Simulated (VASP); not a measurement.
A run of VASP 6.6.1:

Contents of INCAR:

```
SYSTEM = SbAs
  PREC = Accurate
  ENCUT = 520
  EDIFF = 1E-6
  ISMEAR = -1
  SIGMA = 0.05
  LREAL = .False.
  LASPH = .True.
  NELM = 100
  ALGO = Normal
  ISIF = 2
  LWAVE = .False.
  LCHARG = .False.
  GGA = PE
  NBANDS = 12
```

KPOINTS

```
Automatic mesh
0
Gamma
  3 3 3
  0 0 0
```

Contents of POSCAR:

```
SbAs
1.0
    2.0127488605      1.1620610964      3.6123300000
   -2.0127488605      1.1620610964      3.6123300000
    0.0000000000     -2.3241221929      3.6123300000
Sb As
1 1
Direct
    0.5000000000      0.5000000000      0.5000000000
    0.0000000000      0.0000000000      0.0000000000
```

Potentials or basis: VASP PAW PBE potentials, release 64 (Sb, As).

Command:

```bash
$ cat potpaw_PBE.64/Sb/POTCAR potpaw_PBE.64/As/POTCAR > POTCAR
$ mpirun -np 1 vasp_std > vasp.out
```

Hardware: 1 thread of AMD EPYC 9R45 (Zen 5) (shared host).

Q: How long does it take, and how much memory?

A: Wall time 4.8 s on 1 thread of AMD EPYC 9R45 (Zen 5) (shared host), peak memory 0.14 GiB. Counts: scf iterations 12, k points 6.
